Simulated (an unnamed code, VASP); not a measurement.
# Al2O3 (amorphous Al2O3): VASP beside the unnamed code

Aim: how closely do two programs agree when they are given the same cell, functional and k mesh? The cell is taken from a series of runs on this material, whose earlier steps may have relaxed, scaled, displaced or heated it; both programs get it as it stands.

Main program and level: unnamed code; plane waves, with VASP 6.6.1 beside it; PBE.

### Step 1. The starting structure

The cell holds 155 atoms: 62 Al and 93 O. Cell: a = 12.259 Å, b = 12.259 Å, c = 12.259 Å, α = 90.0°, β = 90.0°, γ = 90.0°. As first built, before any earlier steps moved the atoms or strained the cell (in the runner's words): 155 atoms (62 Al, 93 O) placed at random at 2.85 g/cm^3, melted at 5000 K for 10 ps at fixed volume with the Morse and Coulomb pair potential with partial charges (Pedone, Malavasi, Menziani, Cormack and Segre, J. Phys. Chem. B 110, 11780 (2006)). Quenched from 5000 K to 300 K at 20 K/ps and fixed volume, held 5 ps, then minimised at fixed cell.

### Step 2. VASP: single point, PBE

A single point takes one fixed geometry, so differences don't come from the geometry; what else differs is listed under the comparison.

Lines of VASP's logs that name or quote its potential files are left out.

INCAR reads:

```
SYSTEM = Al2O3
PREC = Accurate
ENCUT = 600
EDIFF = 1E-06
NELM = 120
ISMEAR = 0
SIGMA = 0.01
LREAL = Auto
ALGO = Normal
GGA = PE
NBANDS = 480
LORBIT = 11
LWAVE = .FALSE.
LCHARG = .FALSE.
ISIF = 2
LASPH = .TRUE.
GGA_COMPAT = .FALSE.
EFERMI = MIDGAP
```

POSCAR reads:

```
Al2O3
1.0
   12.2588000000      0.0000000000      0.0000000000
    0.0000000000     12.2588000000      0.0000000000
    0.0000000000      0.0000000000     12.2588000000
Al O
62 93
Direct
    0.9277800000      0.0136800000      0.3764300000
    0.3786600000      0.7829300000      0.8894000000
    0.0627800000      0.5402800000      0.2306800000
    0.8678600000      0.3527600000      0.6674300000
    0.2390500000      0.6207800000      0.0102600000
    0.0714900000      0.3457200000      0.3929800000
    0.9484400000      0.2205800000      0.2006200000
    0.8910200000      0.8470400000      0.5639800000
    0.7156400000      0.5873200000      0.9817600000
    0.8505800000      0.5871800000      0.7840200000
    0.5169300000      0.0664500000      0.7091900000
    0.9769100000      0.5689900000      0.0030400000
    0.8157400000      0.5864500000      0.2224100000
    0.0804900000      0.2510300000      0.6491400000
    0.3770100000      0.5595600000      0.3697000000
    0.1425600000      0.0939100000      0.2204300000
    0.0634800000      0.4548300000      0.8062200000
    0.3186200000      0.2140700000      0.6520900000
    0.9014400000      0.0920600000      0.9362400000
    0.2903900000      0.9969300000      0.5626800000
    0.6338300000      0.4235100000      0.1790000000
    0.8507200000      0.5062300000      0.4733700000
    0.8003800000      0.0200500000      0.1784600000
    0.5283200000      0.3280800000      0.6531600000
    0.4328000000      0.7641300000      0.1281400000
    0.6919300000      0.2004400000      0.2397200000
    0.1235600000      0.8491500000      0.6892700000
    0.5394500000      0.9804800000      0.1822400000
    0.2544600000      0.3661900000      0.2173800000
    0.2531800000      0.6135600000      0.7640100000
[... 119 atom lines left out ...]
    0.2099000000      0.0473100000      0.1024500000
    0.4308100000      0.8042600000      0.7645600000
    0.4216300000      0.3567800000      0.8961600000
    0.8765100000      0.0429100000      0.0649200000
    0.8259200000      0.9606600000      0.6298800000
    0.6599900000      0.0809300000      0.7551700000
```

KPOINTS reads:

```
Automatic mesh
0
Gamma
1 1 1
0 0 0
```

Potentials, in the order of the species: Al and O (PBE family, release 64).

Run with:

```
> export OMP_NUM_THREADS=3
> mpirun -np 1 vasp_gam
```

Numbers of over 12 decimals in the logs are rounded to 6 here.

What it wrote:

```text
[banner, memory and clock lines left out]
running    1 mpi-ranks, on    1 nodes
[...]
Offloading initialized ...    1 GPUs detected
[...]
LDA part: xc-table for (Slater+PW92), standard interpolation
 POSCAR, INCAR and KPOINTS ok, starting setup
[...]
entering main loop
       N       E                     dE             d eps       ncg     rms          rms(c)
DAV:   1     0.682215236015E+04    0.68222E+04   -0.46763E+05   976   0.170E+03
DAV:   2    -0.684061021201E+03   -0.75062E+04   -0.72506E+04  1192   0.377E+02
DAV:   3    -0.129687012696E+04   -0.61281E+03   -0.60864E+03  1120   0.113E+02
DAV:   4    -0.130927725087E+04   -0.12407E+02   -0.12355E+02  1136   0.175E+01
[...]
DAV:  17    -0.113608302408E+04    0.40126E-05   -0.13061E-04  1136   0.217E-02    0.168E-02
DAV:  18    -0.113608302122E+04    0.28605E-05   -0.17736E-05  1080   0.833E-03    0.817E-03
DAV:  19    -0.113608302184E+04   -0.62436E-06   -0.61095E-06  1048   0.595E-03
   1 F= -.11360830E+04 E0= -.11360830E+04  d E =0.000000E+00
```

OUTCAR, selected parts (step 2):

```text
  FREE ENERGIE OF THE ION-ELECTRON SYSTEM (eV)
  ---------------------------------------------------
  free  energy   TOTEN  =     -1136.0830218417 eV

  energy  without entropy=    -1136.0830218417  energy(sigma->0) =    -1136.08302184
```

The run ends at a pressure of 3.17 GPa, with forces up to 1.6 eV/Å.

### Step 3. The unnamed code: single point, PBE

The unnamed code runs on its default PAW (the set named soft_2) files.

The same cell, functional and mesh now go to the unnamed code, which takes its cutoff from its data sets.

input.yaml reads:

```yaml
crystal:
  lattice:
    - [12.2588, 0.0, 0.0]
    - [0.0, 12.2588, 0.0]
    - [0.0, 0.0, 12.2588]
  atoms:
    - { symbol: Al, position: [0.92778, 0.01368, 0.37643] }
    - { symbol: Al, position: [0.37866, 0.78293, 0.8894] }
    - { symbol: Al, position: [0.06278, 0.54028, 0.23068] }
    - { symbol: Al, position: [0.86786, 0.35276, 0.66743] }
    - { symbol: Al, position: [0.23905, 0.62078, 0.01026] }
    - { symbol: Al, position: [0.07149, 0.34572, 0.39298] }
    - { symbol: Al, position: [0.94844, 0.22058, 0.20062] }
    - { symbol: Al, position: [0.89102, 0.84704, 0.56398] }
    - { symbol: Al, position: [0.71564, 0.58732, 0.98176] }
    - { symbol: Al, position: [0.85058, 0.58718, 0.78402] }
    - { symbol: Al, position: [0.51693, 0.06645, 0.70919] }
    - { symbol: Al, position: [0.97691, 0.56899, 0.00304] }
    - { symbol: Al, position: [0.81574, 0.58645, 0.22241] }
    - { symbol: Al, position: [0.08049, 0.25103, 0.64914] }
    - { symbol: Al, position: [0.37701, 0.55956, 0.3697] }
    - { symbol: Al, position: [0.14256, 0.09391, 0.22043] }
    - { symbol: Al, position: [0.06348, 0.45483, 0.80622] }
    - { symbol: Al, position: [0.31862, 0.21407, 0.65209] }
    - { symbol: Al, position: [0.90144, 0.09206, 0.93624] }
    - { symbol: Al, position: [0.29039, 0.99693, 0.56268] }
    - { symbol: Al, position: [0.63383, 0.42351, 0.179] }
    - { symbol: Al, position: [0.85072, 0.50623, 0.47337] }
    - { symbol: Al, position: [0.80038, 0.02005, 0.17846] }
    - { symbol: Al, position: [0.52832, 0.32808, 0.65316] }
    - { symbol: Al, position: [0.4328, 0.76413, 0.12814] }
    - { symbol: Al, position: [0.69193, 0.20044, 0.23972] }
    - { symbol: Al, position: [0.12356, 0.84915, 0.68927] }
    - { symbol: Al, position: [0.53945, 0.98048, 0.18224] }
    - { symbol: Al, position: [0.25446, 0.36619, 0.21738] }
    - { symbol: Al, position: [0.25318, 0.61356, 0.76401] }
[... 119 atom lines left out ...]
    - { symbol: O, position: [0.2099, 0.04731, 0.10245] }
    - { symbol: O, position: [0.43081, 0.80426, 0.76456] }
    - { symbol: O, position: [0.42163, 0.35678, 0.89616] }
    - { symbol: O, position: [0.87651, 0.04291, 0.06492] }
    - { symbol: O, position: [0.82592, 0.96066, 0.62988] }
    - { symbol: O, position: [0.65999, 0.08093, 0.75517] }
kpoints:
  mp_grid: { grid: [1, 1, 1] }
hamiltonian:
  xc: pbe
scf:
  occupations: { method: fixed }
output:
  forces: true
  stress: true
  populations: true
  dos:
    method: { smearing: { sigma: 0.08 } }
    de: 0.1
    projected: { site_lists: { Al: [Al], O: [O] } }
  eigenvalues: true
  write_density: true
  write_potential: true
  volumetric_format: npy
```

Run with:

```
> dft run input.yaml --threads 8 --pin off --max-ram 15872MiB --backend cpu --events-out ev --progress --plain --runs-dir out
```

What it wrote:

```text
Engine: dft, aarch64-unknown-linux-gnu
Pseudopotentials: kind: paw
Pseudopotential: Al, paw, valence charge 3, recommended cutoff 420 eV (normal), Al.paw
Pseudopotential: O, paw, valence charge 6, recommended cutoff 420 eV (normal), O.paw
Functional definition: PBE
  parameter kappa = 0.804
  parameter beta = 0.066725
  exchange = pbe_x(kappa = kappa, mu = beta*pi^2/3)
  correlation = pbe_c(beta = beta)
Crystal: 155 atoms, lattice volume = 1842.230 Å³
Basis set: ecut = 420 eV, 36041 PW (Γ), exchange–correlation on 180×180×180 points (8 copies of the dense FFT grid, shifted against one another)
Bands: 527, of which v1, the nominal top of the filled ones, is band 372 counted from 1 (371 counted from 0)
Symmetry: 1 space group operations
Space group: P1 (ITA 1), of the structure as read, at distance tolerance 1.2e-4 Å
k-points: 1
Non-local potential: Al, projectors of the file, l = 0: 2, l = 1: 2, l = 2: 1
Non-local potential: O, projectors of the file, l = 0: 2, l = 1: 2, l = 2: 1
PAW form: soft (Blöchl's): semilocal exchange-correlation on the pseudo side does not see the compensation charge
PAW one-centre angular grid: Al, 110 points (default); XC on 64 Gauss nodes
PAW one-centre angular grid: O, 110 points (default); XC on 64 Gauss nodes
Initial density: superposition of atomic densities (neutral atoms: chi_scale 0, normalization atom), corrected by the library's trained network
Initial wavefunctions: pseudopotential atomic-orbital guess
Functional: x = pbe(κ = 0.804, μ = 0.219515), c = pbe(β = 0.066725)
SCF iter   1: F=—  HF=-86305.254236 eV  |F-HF|=—  |Δ(HF+E_count)|=         —  Δρ=2.20e-3  dr2=1.22e-1  ethr=1.77e-3  ⟨swp⟩=5.0  Hψ=1905  notcnv=0  defer=151
preconditioner: auto → Resta (q_TF=auto, 2.346 Å⁻¹)  ε∞=3.3  [insulator: Δε(μ)=3.189 eV  Ē_g=15.508 eV  n_scr=388 (ndim 8)  ℏωp=23.6 eV  f_vac=0.082  ε∞_Penn≈3.3]
SCF iter   2: F=—  HF=-86305.242034 eV  |F-HF|=—  |Δ(HF+E_count)|=   1.22e-2  Δρ=1.21e-3  dr2=2.93e-2  ethr=1.64e-5  ⟨swp⟩=2.0  Hψ=981  notcnv=0  defer=153
SCF iter   3: F=—  HF=-86305.248251 eV  |F-HF|=—  |Δ(HF+E_count)|=   6.22e-3  Δρ=5.36e-4  dr2=8.01e-3  ethr=3.94e-6  ⟨swp⟩=3.0  Hψ=685  notcnv=0  defer=153
SCF iter   4: F=—  HF=-86305.249467 eV  |F-HF|=—  |Δ(HF+E_count)|=   1.22e-3  Δρ=1.50e-4  dr2=4.92e-4  ethr=1.08e-6  ⟨swp⟩=3.0  Hψ=685  notcnv=0  defer=153
SCF iter   5: F=—  HF=-86305.249487 eV  |F-HF|=—  |Δ(HF+E_count)|=   2.05e-5  Δρ=1.00e-4  dr2=1.58e-4  ethr=6.61e-8  ⟨swp⟩=2.0  Hψ=702  notcnv=0  defer=153
SCF iter   6: F=—  HF=-86305.249453 eV  |F-HF|=—  |Δ(HF+E_count)|=   3.47e-5  Δρ=2.77e-5  dr2=1.70e-5  ethr=2.12e-8  ⟨swp⟩=2.0  Hψ=700  notcnv=0  defer=149
SCF iter   7: F=—  HF=-86305.253405 eV  |F-HF|=—  |Δ(HF+E_count)|=   3.95e-3  Δρ=1.07e-5  dr2=2.55e-6  ethr=2.28e-9  ⟨swp⟩=2.0  Hψ=899  notcnv=0  defer=149
SCF iter   8: F=—  HF=-86305.253405 eV  |F-HF|=—  |Δ(HF+E_count)|=   1.23e-7  Δρ=7.75e-6  dr2=9.58e-7  ethr=3.43e-10  ⟨swp⟩=2.0  Hψ=750  notcnv=0  defer=149
SCF iter   9: F=-86305.253404 eV  HF=-86305.253405 eV  |F-HF|=5.01e-8  |Δ(HF+E_count)|=   2.97e-7  Δρ=2.22e-6  dr2=8.04e-8  ethr=1.34e-11  ⟨swp⟩=22.0  Hψ=5266  notcnv=0
SCF 1 converged in 9 iterations: F = -86305.253404 eV  dr2 = 8.04e-8
  greatest PAW one-centre occupation: 0.865 electrons in one spin orbital (limit 2), on the O atom at site 119 (counted from 0), in its partial waves of l = 0
[...]
-0.409669       0.579848       3.488447
  P = ⅓ Tr σ = 3.4430 GPa (34.430 kbar)
--- Band table (eV) ---
  k-point 0: bands = [... 368 lower, 4.2884, 4.3365, 4.4047, 4.7446, 7.8469, 9.2058, 9.2832, 9.4532, ... 151 higher]
--- Löwdin populations: 155 sites ---
  site symbol       q [e]
     0     Al      1.6207
     1     Al      1.6214
     2     Al      1.6183
     3     Al      1.5984
     4     Al      1.6181
     5     Al      1.6257
     6     Al      1.6237
     7     Al      1.6070
     8     Al      1.6483
     9     Al      1.6137
    10     Al      1.6271
    11     Al      1.6076
    12     Al      1.6097
    13     Al      1.6378
    14     Al      1.5979
    15     Al      1.6046
    16     Al      1.6121
    17     Al      1.6301
    18     Al      1.6180
    19     Al      1.5878
    20     Al      1.6304
    21     Al      1.6623
    22     Al      1.6045
    23     Al      1.6044
[...]
147      O      6.8684
   148      O      6.8812
   149      O      6.8486
   150      O      6.8838
   151      O      6.8629
   152      O      6.8748
   153      O      6.8292
   154      O      6.8430
  spilling = 0.008474 (of n_electrons = 744.000000)
```

It took 23 s on 8 threads of Arm Neoverse V2, shared host; peak memory 2.7 GiB.

### Step 4. Differences

Known differences besides the potentials themselves: fixed occupations in the unnamed code, narrow Gaussian smearing in VASP; the cutoff is 420 eV in the unnamed code and 600 eV in VASP (PREC = Accurate, projectors in real space). Total energies have different zeros and are not compared.

Compared:

| quantity | unnamed code | VASP | difference |
| --- | --- | --- | --- |
| pressure (GPa) | 3.44 | 3.17 | +0.27 |
| gap on the k mesh (eV) | 3.102 | 3.088 | +0.014 |

Forces on 9 of the 155 atoms, those with the largest forces and the largest differences (eV/Å; atoms numbered as in POSCAR):

| atom | unnamed code x, y, z | VASP x, y, z |
| --- | --- | --- |
| Al9 | -0.239, -0.290, 0.097 | -0.216, -0.276, 0.142 |
| Al45 | -0.870, 0.268, -0.086 | -0.856, 0.229, -0.095 |
| O71 | -1.327, 0.018, -0.500 | -1.359, 0.015, -0.506 |
| O72 | 0.306, -0.253, 1.069 | 0.317, -0.273, 1.081 |
| O84 | -0.790, -0.035, -0.746 | -0.790, -0.031, -0.759 |
| O118 | 0.131, 1.188, 0.141 | 0.134, 1.204, 0.146 |
| O127 | 1.041, -1.105, 0.397 | 1.050, -1.124, 0.405 |
| O138 | -0.542, 0.155, -1.114 | -0.547, 0.143, -1.133 |
| O146 | 1.061, 0.262, -0.130 | 1.099, 0.274, -0.120 |

The forces differ by 11 meV/Å r.m.s., which is 2.9 % of the r.m.s. force of 0.375 eV/Å (both taken over all components). A gap on the mesh is an upper bound, since the band edges may lie between its points.

### Step 5. Results

* r.m.s. force difference (single point, PBE): 2.9 % of the r.m.s. force

In words: The r.m.s. force difference is 2.9 % of the r.m.s. force (single point, PBE), at about the 3 % picked in this series as the mark of a large difference. How closely two codes agree says nothing of how well the functional describes the real material.

[Lines on the potential files, build, host, timing and source positions are cut from VASP's logs without a mark.]

[Logs are printed without paths, hosts, clocks, repeated set-up lines and the standing remarks that a program may print on its own settings, such as how far it seeks lower states.]

[Hosts, paths, dates, database ids (printed as entryN), source tags and the programs' standing remarks are cut or masked in the printed files.]

[VASP runs that did not converge can be left out without a line of their own.]
